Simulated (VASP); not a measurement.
# A slab model of a single sheet of CdI2, part 3 of 3

Wanted: how a single sheet of CdI2 relaxes, and what it costs to take an electron out.

VASP 6.6.1; PBEsol; plane waves and PAW (I, Cd).

So far. Step 2 (Relaxing the slab): The run ended after 5 ionic steps, 0.023 eV below its first step, once the forces on the free atoms met EDIFFG = -0.03. Step 3 (Potential and states of the slab): The vacuum level lies 6.48 eV above the highest filled level at the upper face; both faces agree, as the slab has next to no dipole.

**4. Tunnelling image, filled states within 1 eV (continued)**

Partial charge density in the ca plane at fractional y = 0.000, with atoms of Cd within 0.2 Å of it. It is the smooth field of the valence electrons, not physical close to the nuclei.

Ten even steps from '0' (0.00 Å⁻³) to '9' (0.17 Å⁻³), each cell a mean:
```
00000000000000000000167300000000000000000000
00000000000000000000011100000000000000000000
00000000000000001221100012211000000000000000
00000000000000012443100124431000000000000000
00000000000000013554200135542100000000000000
00000000000000013454200135542100000000000000
00000000000000012332100023321000000000000000
00000000000000000111000001110000000000000000
00000000000000000000134200000000000000000000
00000000000000000000179300000000000000000000
```
Columns run along c (18.4 Å), rows up along a (4.3 Å). Atoms in or near the plane, at fractional coordinates: Cd at (0.50, 0.00).

Shared out to the nearest atoms, the partial charge density (by size) has 92 % on I; its largest share on one atom is 46 % (I2), and it takes 2 of the 3 atoms to pass 80 %.

Between its 5th and 95th percentile the partial density varies by a factor of 9.2, which sets the contrast of the image.

**5. Tunnelling image, empty states within 1 eV**

A partial density over this window, at constant height above the top atom, is the Tersoff-Hamann picture of a tunnelling image.

INCAR

```
SYSTEM = CdI2
PREC = Normal
ENCUT = 300
EDIFF = 1E-05
NELM = 120
ISMEAR = 0
SIGMA = 0.05
LREAL = .FALSE.
ALGO = Fast
GGA = PS
NBANDS = 26
LWAVE = .FALSE.
LCHARG = .FALSE.
ISTART = 1
LPARD = .TRUE.
NBMOD = -2
EINT = -1.046 -0.026
LSEPB = .FALSE.
LSEPK = .FALSE.
```

POSCAR

```
CdI2
1.0
    4.3463284610      0.0000000000      0.0000000000
   -2.1731642310      3.7640308610      0.0000000000
    0.0000000000      0.0000000000     18.4438929012
I Cd
2 1
Direct
    0.3333333330      0.6666666670      0.5895768949
    0.6666666670      0.3333333330      0.4104000062
    0.0000000000      0.0000000000      0.5000037559
```

KPOINTS

```
Automatic mesh
0
Gamma
6 6 1
0 0 0
```

Potentials, in the order of the species: I and Cd (PBE family, release 64).

The run starts from files that an earlier step left in the folder.

Command:

```bash
mpirun -np 2 vasp_std
```

The log of the run:

```text
 LDA part: xc-table for (Slater+PW92), standard interpolation
 found WAVECAR, reading the header
 POSCAR, INCAR and KPOINTS ok, starting setup
 FFT: planning ... GRIDC
 FFT: planning ... GRID_SOFT
 FFT: planning ... GRID
 reading WAVECAR
 the WAVECAR file was read successfully
Calculating partial charge density.
NDMOD =  -2
Energy range energy from INCAR:   -1.046  -0.026
No KPOINTS given: use all of them.

NBMOD is set to  -2
Selected energy range (EINT)   -1.0460  -0.0260
Selected all k-points to calculate charge density.
k-point no.    1; bands inside the range    1
  14
k-point no.    2; bands inside the range    1
  14
k-point no.    3; bands inside the range    1
  14
k-point no.    4; bands inside the range    1
  14
k-point no.    5; bands inside the range    1
  14
k-point no.    6; bands inside the range    1
  14
k-point no.    7; bands inside the range    1
  14
Finished calculating partial charge density.
VASP will stop now.

[... 3 parts as in an earlier step ...]
```

Run time: 1.6 s. Hardware: 2 MPI ranks of AMD EPYC 7R43, shared host; 2.1 s of CPU time.

Parts of OUTCAR (step 5):

```text
   NELECT =      26.0000    total number of electrons

[... 8 parts as in an earlier step ...]

[... 2 further parts left out ...]
```

Local density of states in the window along a and b. Constant height, 2.5 Å above the top atom.

Values in units of 1e-4 e/Å³, 12 rows by 16 columns, each cell a mean:
```
3.3 3.5 3.9 4.4 5.0 5.5 5.8 6.0 5.9 5.7 5.3 4.8 4.2 3.7 3.4 3.2
3.6 4.1 4.7 5.3 5.8 6.1 6.3 6.3 6.2 5.9 5.4 4.8 4.2 3.7 3.4 3.4
4.3 4.9 5.5 5.9 6.2 6.4 6.4 6.4 6.2 5.9 5.4 4.8 4.2 3.8 3.6 3.8
4.9 5.5 6.0 6.3 6.4 6.4 6.4 6.4 6.2 5.8 5.3 4.6 4.1 3.8 3.9 4.3
5.5 6.0 6.3 6.4 6.4 6.4 6.4 6.4 6.1 5.6 5.0 4.4 4.0 4.0 4.3 4.8
5.7 6.1 6.3 6.3 6.3 6.3 6.3 6.1 5.6 5.1 4.5 4.0 3.9 4.1 4.5 5.1
5.6 5.9 6.0 6.1 6.0 6.0 5.8 5.4 4.9 4.4 4.0 3.8 3.8 4.1 4.6 5.2
5.2 5.4 5.4 5.4 5.4 5.2 5.0 4.6 4.2 3.9 3.7 3.6 3.8 4.1 4.5 4.9
4.6 4.6 4.6 4.6 4.5 4.4 4.2 4.0 3.8 3.7 3.7 3.7 3.9 4.0 4.2 4.4
3.9 3.9 3.9 3.9 3.9 3.9 3.9 4.0 4.0 4.0 4.0 4.0 3.9 3.9 3.9 3.9
3.4 3.4 3.4 3.6 3.8 4.0 4.3 4.5 4.6 4.6 4.5 4.3 4.0 3.8 3.6 3.5
3.2 3.2 3.5 3.8 4.2 4.6 5.0 5.3 5.3 5.2 5.0 4.6 4.1 3.7 3.4 3.2
```
Columns: along a (fractional) from 0 to 0.972; rows upwards: along b (fractional) from 0 to 0.972.

Partial charge density in the ca plane at fractional y = 0.000, with atoms of Cd within 0.2 Å of it. It is the smooth field of the valence electrons, not physical close to the nuclei.

Ten even steps from '0' (-9.75 × 1e-2 Å⁻³) to '9' (8.23 × 1e-2 Å⁻³), each cell a mean:
```
55555555555555555568953897555555555555555555
55555555555555555567999986555555555555555555
55555555555555555556788765555555555555555555
55555555555555556666566656666555555555555555
55555555555555566776555566776555555555555555
55555555555555566776555556766555555555555555
55555555555555556665677665665555555555555555
55555555555555555556899976555555555555555555
55555555555555555568987997555555555555555555
55555555555555555569920697655555555555555555
```
Columns run along c (18.4 Å), rows up along a (4.3 Å). Atoms in or near the plane, at fractional coordinates: Cd at (0.50, 0.00).

Shared out to the nearest atoms, the partial charge density (by size) has 54 % on I; its largest share on one atom is 46 % (Cd3), and it takes 3 of the 3 atoms to pass 80 %.

Between its 5th and 95th percentile the partial density varies by a factor of 1.9, which sets the contrast of the image.

**6. Putting the energies together**

This step: slab, PBEsol; plane waves and PAW (VASP 6.6.1).

This step runs nothing: it gathers the runs above.

This step gave:

| Quantity | Value |
| --- | --- |
| ionisation potential at the upper face | 6.481 eV |

**7. Summary of results**

- ionisation potential of the clean slab: 6.48 eV

In words: The ionisation potential is 6.48 eV at both faces. The atom that ends on top (I) moved inwards by 0.07 Å, counted from the mean of all atoms. Semilocal band edges put the ionisation potential too low and the gap too small. Spin-orbit coupling is left out, which matters for the heavy elements here. The cell in the plane was kept as given and was not relaxed here. The slab has a gap, so the level below the vacuum is counted from the highest filled level.

[Lines on the potential files, build, host, timing and source positions are cut from VASP's logs without a mark.]

[Logs are printed without paths, hosts, clocks, repeated set-up lines and the standing remarks that a program may print on its own settings, such as how far it seeks lower states.]

[Hosts, paths, dates, database ids (printed as entryN), source tags and the programs' standing remarks are cut or masked in the printed files.]

[Runs that stopped without an error message from VASP are left out.]

[In band tables of VASP the shares of atoms and orbitals are scaled to a sum of 1 inside the atoms' spheres.]
